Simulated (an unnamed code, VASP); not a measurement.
**Rb2ZrF6 (P-3m1) in two plane-wave programs**

Wanted: the spread between two codes on one cell, functional and k mesh. The two relaxations start from unlike cells of this crystal (the structure described is the unnamed code's start), so only their ends are compared.

Calculated with the unnamed code; plane waves, with VASP 6.6.1 beside it; LDA.

### Step 1. The structure

It takes space group P-3m1 (No. 164, trigonal). The conventional cell has a = 6.110 Å, b = 6.110 Å, c = 4.763 Å, α = 90.00°, β = 90.00°, γ = 120.00°. Nearest to Rb lie 12 F at 2.88 to 3.14 Å. Nearest to Zr lie 6 F at 2.02 Å. Nearest to F lie 1 Zr at 2.02 Å and 4 Rb at 2.88 to 3.14 Å. Farther neighbours and most contacts between anions are not listed.

Structure file:

```cif
data_structure
_symmetry_space_group_name_H-M 'P-3m1'
_symmetry_Int_Tables_number 164
_cell_length_a 6.1105
_cell_length_b 6.1105
_cell_length_c 4.7629
_cell_angle_alpha 90.000
_cell_angle_beta 90.000
_cell_angle_gamma 120.000
_cell_volume 154.01
loop_
_atom_site_label
_atom_site_type_symbol
_atom_site_symmetry_multiplicity
_atom_site_Wyckoff_symbol
_atom_site_fract_x
_atom_site_fract_y
_atom_site_fract_z
_atom_site_occupancy
Rb1 Rb 2 d 0.33333 0.66667 0.69644 1
Zr1 Zr 1 a 0.00000 0.00000 0.00000 1
F1 F 6 i 0.84032 0.15968 0.76854 1
```

### Step 2. VASP: relaxation of cell and atoms, LDA

The relaxed volume is the usual yardstick between codes: in a stiff, nearly cubic crystal its relative difference is about their pressure difference at one cell divided by the bulk modulus.

Lines of VASP's logs that name or quote its potential files are left out.

Contents of INCAR:

```
SYSTEM = Rb2ZrF6
PREC = Accurate
ENCUT = 600
EDIFF = 1E-07
NELM = 120
ISMEAR = -1
SIGMA = 0.01
LREAL = .FALSE.
ALGO = Normal
GGA = CA
NBANDS = 45
LASPH = .TRUE.
LORBIT = 11
LWAVE = .FALSE.
LCHARG = .FALSE.
ISIF = 3
IBRION = 2
NSW = 80
EDIFFG = -0.005
GGA_COMPAT = .FALSE.
NELMIN = 4
EFERMI = MIDGAP
KPAR = 2
```

Contents of POSCAR:

```
Rb2ZrF6
1.0
    5.9449535339      0.0000000000      0.0000000000
   -2.9724767669      5.1484808020      0.0000000000
    0.0000000000      0.0000000000      4.5710972520
Rb Zr F
2 1 6
Direct
    0.3333333648      0.6666667297      0.7065403166
    0.6666666352      0.3333332703      0.2934596834
    0.0000000000      0.0000000000      0.0000000000
    0.8368973720      0.1631027915      0.7627780702
    0.8368973030      0.6737946058      0.7627780702
    0.3262054197      0.1631027915      0.7627780702
    0.1631026280      0.8368972085      0.2372221397
    0.1631026970      0.3262053942      0.2372221397
    0.6737945803      0.8368972085      0.2372221397
```

Contents of KPOINTS:

```
Automatic mesh
0
Gamma
5 5 6
0 0 0
```

PAW data sets: Rb_sv, Zr_sv and F (LDA family, release 64).

Command:

```console
mpirun -np 2 vasp_std
```

Numbers of over 12 decimals in the logs are rounded to 6 here.

The log of the run:

```text
[banner, memory and clock lines left out]
running    2 mpi-ranks, on    1 nodes
 distrk:  each k-point on    1 cores,    2 groups
 distr:  one band on    1 cores,    1 groups

 POSCAR found type information on POSCAR RbZrF
 POSCAR found :  3 types and       9 ions
 LDA part: xc-table for (Slater(with rela. corr.)+CA(PZ))
 , standard interpolation
 POSCAR, INCAR and KPOINTS ok, starting setup
 FFT: planning ... GRIDC
 FFT: planning ... GRID_SOFT
 FFT: planning ... GRID
 WAVECAR not read
 entering main loop
       N       E                     dE             d eps       ncg     rms          rms(c)
DAV:   1     0.612000364969E+03    0.61200E+03   -0.43909E+04  2160   0.174E+03
DAV:   2    -0.210909641221E+02   -0.63309E+03   -0.61879E+03  2581   0.395E+02
DAV:   3    -0.601764153812E+02   -0.39085E+02   -0.38964E+02  2843   0.100E+02
DAV:   4    -0.629264211467E+02   -0.27500E+01   -0.27463E+01  3611   0.163E+01
DAV:   5    -0.629458771503E+02   -0.19456E-01   -0.19455E-01  2670   0.171E+00    0.320E+01
DAV:   6    -0.564242836976E+02    0.65216E+01   -0.26230E+01  2561   0.345E+01    0.149E+01
DAV:   7    -0.564250710887E+02   -0.78739E-03   -0.26264E+00  2920   0.802E+00    0.826E+00
DAV:   8    -0.563732099406E+02    0.51861E-01   -0.42573E-01  2616   0.384E+00    0.110E+00
DAV:   9    -0.563573484622E+02    0.15861E-01   -0.11136E-01  2539   0.171E+00    0.397E-01
DAV:  10    -0.563570924649E+02    0.25600E-03   -0.12023E-02  2618   0.820E-01    0.236E-01
DAV:  11    -0.563567415075E+02    0.35096E-03   -0.22227E-03  2520   0.346E-01    0.597E-02
DAV:  12    -0.563567320873E+02    0.94202E-05   -0.18863E-04  2842   0.843E-02    0.366E-02
DAV:  13    -0.563567326987E+02   -0.61131E-06   -0.24345E-05  2779   0.301E-02    0.468E-03
DAV:  14    -0.563567327354E+02   -0.36785E-07   -0.94491E-07  2855   0.507E-03
   1 F= -.56356733E+02 E0= -.56356733E+02  d E =-.563567E+02
[...]
2 F= -.56356770E+02 E0= -.56356770E+02  d E =-.371901E-04
[...]
3 F= -.56356773E+02 E0= -.56356773E+02  d E =-.405854E-04
[...]
4 F= -.56356815E+02 E0= -.56356815E+02  d E =-.414093E-04
 trial-energy change:   -0.000041  1 .order   -0.000039   -0.000051   -0.000027
 step:   1.5090(harm=  2.0246)  dis= 0.00086  next Energy=   -56.356823 (dE=-0.499E-04)
 bond charge predicted
       N       E                     dE             d eps       ncg     rms          rms(c)
DAV:   1    -0.563569038945E+02   -0.89168E-04   -0.85803E-03  2180   0.532E-01    0.691E-02
DAV:   2    -0.563568390031E+02    0.64891E-04   -0.39123E-04  2539   0.103E-01    0.206E-02
DAV:   3    -0.563568270686E+02    0.11935E-04   -0.21201E-05  2952   0.319E-02    0.172E-02
DAV:   4    -0.563568259361E+02    0.11324E-05   -0.82470E-06  3200   0.124E-02    0.125E-02
DAV:   5    -0.563568261436E+02   -0.20752E-06   -0.53640E-07  2930   0.434E-03    0.357E-03
DAV:   6    -0.563568261169E+02    0.26760E-07   -0.38447E-07  2800   0.305E-03
   5 F= -.56356826E+02 E0= -.56356826E+02  d E =-.527961E-04
 curvature:  -1.23 expect dE=-0.357E-05 dE for cont linesearch -0.189E-05
 trial: gam=-0.03692 g(F)=  0.177E-05 g(S)=  0.113E-05 ort = 0.114E-04 (trialstep = 0.106E+01)
 search vector abs. value=  0.218E-05
 reached required accuracy - stopping structural energy minimisation
```

From OUTCAR (step 2):

```text
ion  position               nearest neighbor table
   1  0.333  0.667  0.707-   9 2.77   7 2.77   8 2.77   4 2.98   6 2.98   5 2.98   5 2.98   6 2.98
                             4 2.98   9 2.99   7 2.99   8 2.99   3 3.69   3 3.69   3 3.69   2 3.92
   2  0.667  0.333  0.293-   6 2.77   4 2.77   5 2.77   7 2.98   9 2.98   8 2.98   8 2.98   9 2.98
                             7 2.98   6 2.99   4 2.99   5 2.99   3 3.69   3 3.69   3 3.69   1 3.92
   3  0.000  0.000  0.000-   5 2.00   4 2.00   6 2.00   8 2.00   7 2.00   9 2.00   1 3.69   2 3.69
                             2 3.69   1 3.69   2 3.69   1 3.69   1 4.71   2 4.71   1 4.71   2 4.71
   4  0.837  0.163  0.763-   3 2.00   2 2.77   1 2.98   1 2.98   2 2.99
   5  0.837  0.674  0.763-   3 2.00   2 2.77   1 2.98   1 2.98   2 2.99
   6  0.326  0.163  0.763-   3 2.00   2 2.77   1 2.98   1 2.98   2 2.99
   7  0.163  0.837  0.237-   3 2.00   1 2.77   2 2.98   2 2.98   1 2.99
   8  0.163  0.326  0.237-   3 2.00   1 2.77   2 2.98   2 2.98   1 2.99
   9  0.674  0.837  0.237-   3 2.00   1 2.77   2 2.98   2 2.98   1 2.99

  LATTYP: Found a hexagonal cell.
 ALAT       =     5.9449535339
 C/A-ratio  =     0.7689037813

 Subroutine GETGRP returns: Found 12 space group operations
 (whereof 12 operations were pure point group operations)

The static configuration has the point symmetry D_3d.

 Found     24 irreducible k-points:

   k-points           NKPTS =     24   k-points in BZ     NKDIM =     24   number of bands    NBANDS=     45

   dimension x,y,z NGX =    48 NGY =   48 NGZ =   40
   dimension x,y,z NGXF=    96 NGYF=   96 NGZF=   80

   ENCUT  =  600.0 eV  44.10 Ry    6.64 a.u.  11.87 11.87  9.13*2*pi/ulx,y,z

   NELECT =      72.0000    total number of electrons

 k-points in reciprocal lattice and weights: Automatic mesh
   0.00000000  0.00000000  0.00000000       0.007
   0.20000000  0.00000000  0.00000000       0.040
   0.40000000 -0.00000000  0.00000000       0.040
   0.20000000  0.20000000  0.00000000       0.040
   0.40000000  0.20000000  0.00000000       0.040
   0.00000000  0.00000000  0.16666667       0.013
   0.20000000  0.00000000  0.16666667       0.040
   0.00000000  0.20000000  0.16666667       0.040
   0.40000000 -0.00000000  0.16666667       0.040
[...]
0.20000000  0.20000000  0.50000000       0.040
   0.40000000  0.20000000  0.50000000       0.040

 average (electrostatic) potential at core
       1 -34.8053       2 -34.8053       3 -82.2484       4 -77.5305       5 -77.5305
       6 -77.5305       7 -77.5305       8 -77.5305       9 -77.5305

 E-fermi :   1.3477

 k-point     1 :       0.0000    0.0000    0.0000
  band No.  band energies     occupation
    ...
     32      -2.3511      2.00000
     33      -2.2519      2.00000
     34      -2.2519      2.00000
     35      -2.1416      2.00000
     36      -2.1075      2.00000
     37       4.7984      0.00000
     38       4.9089      0.00000
     39       4.9089      0.00000
     40       5.7186      0.00000
     41       8.9611      0.00000
    ...

 k-point     2 :       0.2000    0.0000    0.0000
  band No.  band energies     occupation
    ...
     32      -2.3898      2.00000
     33      -2.2907      2.00000
     34      -2.2608      2.00000
     35      -2.1670      2.00000
     36      -2.1542      2.00000
     37       4.8450      0.00000
     38       4.9692      0.00000
     39       5.0035      0.00000
     40       6.1502      0.00000
     41       8.5327      0.00000
    ...

 k-point     3 :       0.4000   -0.0000    0.0000
  band No.  band energies     occupation
    ...
     32      -2.4388      2.00000
     33      -2.3586      2.00000
     34      -2.3306      2.00000
     35      -2.2353      2.00000
     36      -2.2171      2.00000
     37       4.8958      0.00000
     38       5.0742      0.00000
     39       5.1494      0.00000
     40       7.1883      0.00000
     41       8.1046      0.00000
    ...

  Total        0.0071922      0.0071922      0.0104001      0.0000000      0.0000000     -0.0000000
  in kB        0.0822009      0.0822009      0.1188641      0.0000000      0.0000000     -0.0000000
  external PRESSURE =       0.0944220 kB  Pullay stress =       0.0000000 kB

  energy-cutoff  :      600.00
  volume of cell :      140.18
      direct lattice vectors                 reciprocal lattice vectors
     5.948452747  0.000000000  0.000000000     0.168110943  0.097058898 -0.000000000
    -2.974226374  5.151511210 -0.000000000    -0.000000000  0.194117796  0.000000000
     0.000000000  0.000000000  4.574668812    -0.000000000  0.000000000  0.218595059

 POSITION                                       TOTAL-FORCE (eV/Angst)
 -----------------------------------------------------------------------------------
     -0.00000      3.43434      3.23202         0.000000      0.000000     -0.003647
      2.97423      1.71717      1.34264         0.000000      0.000000      0.003647
     -0.00000      0.00000      0.00000         0.000000      0.000000     -0.000000
      4.49390      0.83978      3.49005         0.000953     -0.000550      0.000697
      2.97423      3.47194      3.49005         0.000000      0.001100      0.000697
      1.45455      0.83978      3.49005        -0.000953     -0.000550      0.000697
     -1.51968      4.31173      1.08462        -0.000953      0.000550     -0.000697
     -0.00000      1.67957      1.08462        -0.000000     -0.001100     -0.000697
      1.51968      4.31173      1.08462         0.000953      0.000550     -0.000697
 -----------------------------------------------------------------------------------
    total drift:                                0.000000     -0.000000     -0.005234

  FREE ENERGIE OF THE ION-ELECTRON SYSTEM (eV)
  ---------------------------------------------------
  free  energy   TOTEN  =       -56.3568261169 eV

  energy  without entropy=      -56.3568261169  energy(sigma->0) =      -56.35682612

 reached required accuracy - stopping structural energy minimisation

 total charge
# of ion       s       p       d       tot
------------------------------------------
    1        1.936   5.345   0.024   7.306
    2        1.936   5.345   0.024   7.306
    3        2.199   6.100   1.421   9.719
    4        1.727   4.351   0.000   6.078
    5        1.727   4.351   0.000   6.078
    6        1.727   4.351   0.000   6.078
    7        1.727   4.351   0.000   6.078
    8        1.727   4.351   0.000   6.078
    9        1.727   4.351   0.000   6.078
--------------------------------------------------
tot         16.435  42.895   1.468  60.798

[... 3 further parts left out ...]
```

[end of part 1 of 2]

[Lines on the potential files, build, host, timing and source positions are cut from VASP's logs without a mark.]

[Logs are printed without paths, hosts, clocks, repeated set-up lines and the standing remarks that a program may print on its own settings, such as how far it seeks lower states.]

[Hosts, paths, dates, database ids (printed as entryN), source tags and the programs' standing remarks are cut or masked in the printed files.]

[VASP runs that did not converge can be left out without a line of their own.]
